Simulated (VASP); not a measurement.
# CuTe (Pmmn) in VASP: notebook

Runs on CuTe. Level: PBE+U. Tasks: single point.

Everything below comes from runs of VASP 6.6.1. Logs are shortened: lines on timing, memory, paths and dates and some standing lists are left out, and cuts for length are marked.

### 1 The structure

Symmetry: Pmmn, No. 59, orthorhombic system. Conventional cell: a = 3.100 Å, b = 4.020 Å, c = 6.860 Å, α = 90.00°, β = 90.00°, γ = 90.00°. Cu (site symmetry mm2) is surrounded by 4 Te at 2.54 to 2.73 Å and 4 Cu at 2.63 Å. Around Te (site symmetry mm2) lie 4 Cu at 2.54 to 2.73 Å.

### 2 Single point, PBE+U, collinear spin, antiferromagnetic start

File INCAR:

```
PREC = Accurate
ENCUT = 520
EDIFF = 1E-6
ISMEAR = 0
SIGMA = 0.05
LREAL = F
LASPH = T
NELM = 80
ALGO = Fast
ISIF = 2
LWAVE = F
LCHARG = F
ISPIN = 2
MAGMOM = 0.6 -0.6 0 0
LORBIT = 11
LMAXMIX = 4
LDAU = T
LDAUTYPE = 2
LDAUL = 2 -1
LDAUU = 2 0
LDAUJ = 0 0
LDAUPRINT = 1
GGA = PE
NBANDS = 29
```

File KPOINTS:

```
regular mesh
0
Gamma
  6 5 3
```

File POSCAR:

```
CuTe
1.0
    3.0999997600      0.0000000000      0.0000000000
    0.0000000000      4.0199996900      0.0000000000
    0.0000000000      0.0000000000      6.8599994700
Cu Te
2 2
Direct
    0.0000000000      0.5000000000      0.4490000000
    0.5000000000      0.0000000000      0.5510000000
    0.0000000000      0.0000000000      0.2230000000
    0.5000000000      0.5000000000      0.7770000000
```

Potentials or basis: VASP PAW PBE potentials, release 64 (Cu, Te).

Started as:

```sh
> cat potpaw_PBE.64/Cu/POTCAR potpaw_PBE.64/Te/POTCAR > POTCAR
> mpirun -np 1 vasp_std > vasp.out
```

OUTCAR:

```text
PREC = Accurate
   ENCUT = 520
   EDIFF = 1E-6
   ISMEAR = 0
   LREAL = F
   LASPH = T
   NELM = 80
   ISIF = 2
   ISPIN = 2
   LORBIT = 11
   GGA = PE

 ion  position               nearest neighbor table
   1  0.000  0.500  0.449-   3 2.54   3 2.54   2 2.63   2 2.63   2 2.63   2 2.63   4 2.73   4 2.73

   2  0.500  0.000  0.551-   4 2.54   4 2.54   1 2.63   1 2.63   1 2.63   1 2.63   3 2.73   3 2.73

   3  0.000  0.000  0.223-   1 2.54   1 2.54   2 2.73   2 2.73
   4  0.500  0.500  0.777-   2 2.54   2 2.54   1 2.73   1 2.73

  LATTYP: Found a simple orthorhombic cell.
 ALAT       =     3.0999997600
 B/A-ratio  =     1.2967741939
 C/A-ratio  =     2.2129032262

  Lattice vectors:

 A1 = (   3.0999997600,   0.0000000000,   0.0000000000)
 A2 = (   0.0000000000,   4.0199996900,   0.0000000000)
 A3 = (   0.0000000000,   0.0000000000,   6.8599994700)

Analysis of symmetry for initial positions (statically):
=====================================================================
 Subroutine PRICEL returns:
 Original cell was already a primitive cell.

 Routine SETGRP: Setting up the symmetry group for a
 simple orthorhombic supercell.

 Subroutine GETGRP returns: Found  8 space group operations
 (whereof  4 operations were pure point group operations)
 out of a pool of  8 trial point group operations.

The static configuration has the point symmetry C_2v.
 The point group associated with its full space group is D_2h.

Analysis of symmetry for dynamics (positions and initial velocities):
=====================================================================
 Subroutine PRICEL returns:
 Original cell was already a primitive cell.

 Routine SETGRP: Setting up the symmetry group for a
 simple orthorhombic supercell.

 Subroutine GETGRP returns: Found  8 space group operations
 (whereof  4 operations were pure point group operations)
 out of a pool of  8 trial point group operations.

The dynamic configuration has the point symmetry C_2v.
 The point group associated with its full space group is D_2h.

Analysis of structural, dynamic, and magnetic symmetry:
=====================================================================
 Subroutine PRICEL returns:
 Original cell was already a primitive cell.

 Routine SETGRP: Setting up the symmetry group for a
 simple orthorhombic supercell.

 Subroutine GETGRP returns: Found  8 space group operations
 (whereof  4 operations were pure point group operations)
 out of a pool of  8 trial point group operations.

The overall configuration has the point symmetry C_2v.
 The point group associated with its full space group is D_2h.

 Subroutine INISYM returns: Found  8 space group operations
 (whereof  4 operations are pure point group operations),
 and found     1 'primitive' translations

----------------------------------------------------------------------------------------

                                     Primitive cell

  volume of cell :      85.4893

  direct lattice vectors                    reciprocal lattice vectors
     3.099999760  0.000000000  0.000000000     0.322580670  0.000000000  0.000000000
     0.000000000  4.019999690  0.000000000     0.000000000  0.248756238  0.000000000
     0.000000000  0.000000000  6.859999470     0.000000000  0.000000000  0.145772606

  length of vectors
     3.099999760  4.019999690  6.859999470     0.322580670  0.248756238  0.145772606

  position of ions in fractional coordinates (direct lattice)
     0.000000000  0.500000000  0.449000000
     0.500000000  0.000000000  0.551000000
     0.000000000  0.000000000  0.223000000
     0.500000000  0.500000000  0.777000000

  ion indices of the primitive-cell ions
   primitive index   ion index
                 1           1
                 2           2
                 3           3
                 4           4

----------------------------------------------------------------------------------------

 KPOINTS: regular mesh

Automatic generation of k-mesh.
[... 92 lines left out ...]
   U (eV)           for each species LDAUU =   2.0  0.0
   J (eV)           for each species LDAUJ =   0.0  0.0
   GGA     = PE    functional components
   LHFCALC =     F    Hartree Fock is set to
   AEXX    =    0.0000 exact exchange contribution
   IVDW    =     0    specifies the selected vdW correction
   LEPSILON=     F    determine dielectric tensor
   LRPA    =     F    only Hartree local field effects (RPA)
 spin polarized calculation
 RMM-DIIS sequential band-by-band and
 Gauss-broadening in eV      SIGMA  =   0.05
  energy-cutoff  :      520.00
  volume of cell :       85.49
 maximum number of plane-waves:      2318
 NGX is ok and might be reduce to    24
   NGX = 11   NGY = 15   NGZ = 25

 number of electron      34.0000022 magnetization       0.0000000

atom =   1  type =  1  l = 2

 onsite density matrix

spin component  1

  0.9255  0.0000  0.0000  0.0000  0.0000
  0.0000  0.9183  0.0000  0.0000  0.0000
  0.0000  0.0000  0.9344  0.0000  0.0003
  0.0000  0.0000  0.0000  0.9331  0.0000
  0.0000  0.0000  0.0003  0.0000  0.9440

spin component  2

  0.9252  0.0000  0.0000  0.0000  0.0000
  0.0000  0.9180  0.0000  0.0000  0.0000
  0.0000  0.0000  0.9341  0.0000  0.0003
  0.0000  0.0000  0.0000  0.9328  0.0000
  0.0000  0.0000  0.0003  0.0000  0.9437

 occupancies and eigenvectors

  o =  0.9180  v =  0.0000  0.0000  0.0000  0.0000  0.0000  0.0000  1.0000  0.0000  0.0000  0.0000      0.0000  0.0000  0.0000  0.0000  0.0000  0.0000  0.0000  0.0000  0.0000  0.0000
  o =  0.9183  v =  0.0000  1.0000  0.0000  0.0000  0.0000  0.0000  0.0000  0.0000  0.0000  0.0000      0.0000  0.0000  0.0000  0.0000  0.0000  0.0000  0.0000  0.0000  0.0000  0.0000
  o =  0.9252  v =  0.0000  0.0000  0.0000  0.0000  0.0000  1.0000  0.0000  0.0000  0.0000  0.0000      0.0000  0.0000  0.0000  0.0000  0.0000  0.0000  0.0000  0.0000  0.0000  0.0000
  o =  0.9255  v =  1.0000  0.0000  0.0000  0.0000  0.0000  0.0000  0.0000  0.0000  0.0000  0.0000      0.0000  0.0000  0.0000  0.0000  0.0000  0.0000  0.0000  0.0000  0.0000  0.0000
  o =  0.9328  v =  0.0000  0.0000  0.0000  0.0000  0.0000  0.0000  0.0000 -0.0000 -1.0000  0.0000      0.0000  0.0000  0.0000  0.0000  0.0000  0.0000  0.0000  0.0000  0.0000  0.0000
  o =  0.9331  v =  0.0000  0.0000 -0.0000 -1.0000  0.0000  0.0000  0.0000  0.0000  0.0000  0.0000      0.0000  0.0000  0.0000  0.0000  0.0000  0.0000  0.0000  0.0000  0.0000  0.0000
  o =  0.9341  v =  0.0000  0.0000  0.0000  0.0000  0.0000  0.0000  0.0000 -0.9996  0.0000  0.0272      0.0000  0.0000  0.0000  0.0000  0.0000  0.0000  0.0000  0.0000  0.0000  0.0000
  o =  0.9344  v =  0.0000  0.0000 -0.9996  0.0000  0.0278  0.0000  0.0000  0.0000  0.0000  0.0000      0.0000  0.0000  0.0000  0.0000  0.0000  0.0000  0.0000  0.0000  0.0000  0.0000
  o =  0.9437  v =  0.0000  0.0000  0.0000  0.0000  0.0000  0.0000  0.0000 -0.0272 -0.0000 -0.9996      0.0000  0.0000  0.0000  0.0000  0.0000  0.0000  0.0000  0.0000  0.0000  0.0000
  o =  0.9440  v =  0.0000  0.0000 -0.0278 -0.0000 -0.9996  0.0000  0.0000  0.0000  0.0000  0.0000      0.0000  0.0000  0.0000  0.0000  0.0000  0.0000  0.0000  0.0000  0.0000  0.0000

atom =   2  type =  1  l = 2

 onsite density matrix

spin component  1

  0.9252  0.0000  0.0000  0.0000  0.0000
  0.0000  0.9180  0.0000  0.0000  0.0000
  0.0000  0.0000  0.9341  0.0000  0.0003
  0.0000  0.0000  0.0000  0.9328  0.0000
  0.0000  0.0000  0.0003  0.0000  0.9437

spin component  2

  0.9255  0.0000  0.0000  0.0000  0.0000
  0.0000  0.9183  0.0000  0.0000  0.0000
  0.0000  0.0000  0.9344  0.0000  0.0003
  0.0000  0.0000  0.0000  0.9331  0.0000
  0.0000  0.0000  0.0003  0.0000  0.9440

 occupancies and eigenvectors

  o =  0.9180  v =  0.0000  1.0000  0.0000  0.0000  0.0000  0.0000  0.0000  0.0000  0.0000  0.0000      0.0000  0.0000  0.0000  0.0000  0.0000  0.0000  0.0000  0.0000  0.0000  0.0000
  o =  0.9183  v =  0.0000  0.0000  0.0000  0.0000  0.0000  0.0000  1.0000  0.0000  0.0000  0.0000      0.0000  0.0000  0.0000  0.0000  0.0000  0.0000  0.0000  0.0000  0.0000  0.0000
  o =  0.9252  v =  1.0000  0.0000  0.0000  0.0000  0.0000  0.0000  0.0000  0.0000  0.0000  0.0000      0.0000  0.0000  0.0000  0.0000  0.0000  0.0000  0.0000  0.0000  0.0000  0.0000
  o =  0.9255  v =  0.0000  0.0000  0.0000  0.0000  0.0000  1.0000  0.0000  0.0000  0.0000  0.0000      0.0000  0.0000  0.0000  0.0000  0.0000  0.0000  0.0000  0.0000  0.0000  0.0000
  o =  0.9328  v =  0.0000  0.0000 -0.0000 -1.0000  0.0000  0.0000  0.0000  0.0000  0.0000  0.0000      0.0000  0.0000  0.0000  0.0000  0.0000  0.0000  0.0000  0.0000  0.0000  0.0000
  o =  0.9331  v =  0.0000  0.0000  0.0000  0.0000  0.0000  0.0000  0.0000 -0.0000 -1.0000  0.0000      0.0000  0.0000  0.0000  0.0000  0.0000  0.0000  0.0000  0.0000  0.0000  0.0000
  o =  0.9341  v =  0.0000  0.0000 -0.9996  0.0000  0.0272  0.0000  0.0000  0.0000  0.0000  0.0000      0.0000  0.0000  0.0000  0.0000  0.0000  0.0000  0.0000  0.0000  0.0000  0.0000
  o =  0.9344  v =  0.0000  0.0000  0.0000  0.0000  0.0000  0.0000  0.0000 -0.9996  0.0000  0.0278      0.0000  0.0000  0.0000  0.0000  0.0000  0.0000  0.0000  0.0000  0.0000  0.0000
  o =  0.9437  v =  0.0000  0.0000 -0.0272 -0.0000 -0.9996  0.0000  0.0000  0.0000  0.0000  0.0000      0.0000  0.0000  0.0000  0.0000  0.0000  0.0000  0.0000  0.0000  0.0000  0.0000
  o =  0.9440  v =  0.0000  0.0000  0.0000  0.0000  0.0000  0.0000  0.0000 -0.0278 -0.0000 -0.9996      0.0000  0.0000  0.0000  0.0000  0.0000  0.0000  0.0000  0.0000  0.0000  0.0000

 number of electron      34.0000022 magnetization      -0.0000000

 Free energy of the ion-electron system (eV)
  ---------------------------------------------------
  ext. energy  EPLUGINS =         0.00000000
  ---------------------------------------------------
  free energy    TOTEN  =       -12.43665071 eV

  energy without entropy =      -12.43395771  energy(sigma->0) =      -12.43530421

 E-fermi :   7.0381     XC(G=0): -10.3238

 val. band max:        7.0239887050   @ k =   0.1667   0.2000   0.3333
 cond. band min:       7.3062984079   @ k =   0.0000   0.0000   0.0000
 fundamental gap:      0.2823097029
 Fermi energy:         7.0380630534

 spin component 1

 k-point     1 :       0.0000    0.0000    0.0000
  band No.  band energies     occupation
      1      -6.3405      1.00000
      2      -5.2708      1.00000
      3       0.2925      1.00000
      4       2.3978      1.00000
      5       2.4915      1.00000
      6       3.2638      1.00000
[... 757 lines left out ...]
     28      19.0489      0.00000
     29      20.1411      0.00000
 Fermi energy:         7.0380630534

 spin component 2

 k-point     1 :       0.0000    0.0000    0.0000
  band No.  band energies     occupation
      1      -6.3405      1.00000
      2      -5.2708      1.00000
      3       0.2925      1.00000
      4       2.3978      1.00000
      5       2.4915      1.00000
      6       3.2638      1.00000
[... 757 lines left out ...]
     28      19.0481      0.00000
     29      20.1411      0.00000

------------------------ aborting loop because EDIFF is reached ----------------------------------------

  FORCE on cell =-STRESS in cart. coord.  units (eV):
  Direction    XX          YY          ZZ          XY          YZ          ZX
  --------------------------------------------------------------------------------------
  -------------------------------------------------------------------------------------
  Total        2.7210250      2.9628209      2.9419583      0.0000000      0.0000000      0.0000000
  in kB       50.9954414     55.5270018     55.1360101      0.0000000      0.0000000      0.0000000
  external PRESSURE =      53.8861511 kB  Pullay stress =       0.0000000 kB

 VOLUME and BASIS-vectors are now :
 -----------------------------------------------------------------------------
  energy-cutoff  :      520.00
  volume of cell :       85.49
      direct lattice vectors                 reciprocal lattice vectors
     3.099999760  0.000000000  0.000000000     0.322580670  0.000000000  0.000000000
     0.000000000  4.019999690  0.000000000     0.000000000  0.248756238  0.000000000
     0.000000000  0.000000000  6.859999470     0.000000000  0.000000000  0.145772606

 POSITION                                       TOTAL-FORCE (eV/Angst)
 -----------------------------------------------------------------------------------
      0.00000      2.01000      3.08014         0.000000      0.000000      0.215836
      1.55000      0.00000      3.77986         0.000000      0.000000     -0.215836
      0.00000      0.00000      1.52978         0.000000      0.000000     -0.489664
      1.55000      2.01000      5.33022         0.000000      0.000000      0.489664
 -----------------------------------------------------------------------------------
    total drift:                                0.000000      0.000000      0.000000

  FREE ENERGIE OF THE ION-ELECTRON SYSTEM (eV)
  ---------------------------------------------------
  free  energy   TOTEN  =       -12.4366507058 eV

  energy  without entropy=      -12.4339577066  energy(sigma->0) =      -12.43530421

 total charge

# of ion       s       p       d       tot
------------------------------------------
    1        0.396   0.373   9.288  10.057
    2        0.396   0.373   9.288  10.057
    3        1.394   1.912   0.061   3.368
    4        1.394   1.912   0.061   3.368
--------------------------------------------------
tot          3.581   4.570  18.698  26.849

 magnetization (x)

# of ion       s       p       d       tot
------------------------------------------
    1        0.000   0.000   0.000   0.000
    2       -0.000  -0.000  -0.000  -0.000
    3        0.000   0.000  -0.000   0.000
    4       -0.000  -0.000   0.000  -0.000
--------------------------------------------------
tot          0.000   0.000   0.000   0.000
```

It took 4.6 min on 1 thread of AMD EPYC, shared host; peak memory 0.24 GiB.

What came out:

```yaml
Free_energy: -12.4367 eV
Pressure: 5.4 GPa
Largest_force: 0.490 eV/Å
Band_gap_on_the_k_mesh: none (metal or under the smearing width)
Net_moment: 0.00 μB per cell
Valence_electrons_inside_the_program's_atomic_spheres: Cu 10.06; Te 3.37
```

Forces in eV/Å, atoms in the order of the input:
```
Cu   0.000  0.000  0.216
Cu   0.000  0.000 -0.216
Te   0.000  0.000 -0.490
Te   0.000  0.000  0.490
```

Levels at points of the mesh, in eV from the Fermi level:
Spin up:
```csv
k point,band 15,band 16,band 17,band 18,band 19,band 20
"(0.00, 0.00, 0.00)",-0.91,0.27,1.81,2.03,2.56,3.50
"(0.50, 0.00, 0.00)",-1.48,-1.48,0.57,0.57,3.42,3.42
```
Spin down:
```tsv
k point	band 13	band 14	band 15	band 16	band 17	band 18	band 19	band 20	band 21	band 22
(0.00, 0.00, 0.00)	-2.43	-2.29	-0.91	0.27	1.81	2.03	2.56	3.50	3.95	5.07
(0.50, 0.00, 0.00)	-2.76	-2.76	-1.48	-1.48	0.57	0.57	3.42	3.42	5.47	5.47
```

Eigenvalues of the final occupation matrices:
| site | spin | trace | eigenvalues |
| --- | --- | --- | --- |
| site 1 d | 1 | 4.66 | 0.92 0.93 0.93 0.93 0.94 |
| site 1 d | 2 | 4.65 | 0.92 0.93 0.93 0.93 0.94 |
| site 2 d | 1 | 4.65 | 0.92 0.93 0.93 0.93 0.94 |
| site 2 d | 2 | 4.66 | 0.92 0.93 0.93 0.93 0.94 |

Caveat: this functional lacks dispersion, which binds the layers, so the pressure and a relaxed spacing across them are unreliable; the U is typed as a test and isn't derived for this compound. The state reached can hang on the start; a lower one may exist.

(Continued in part 2 of 3.)
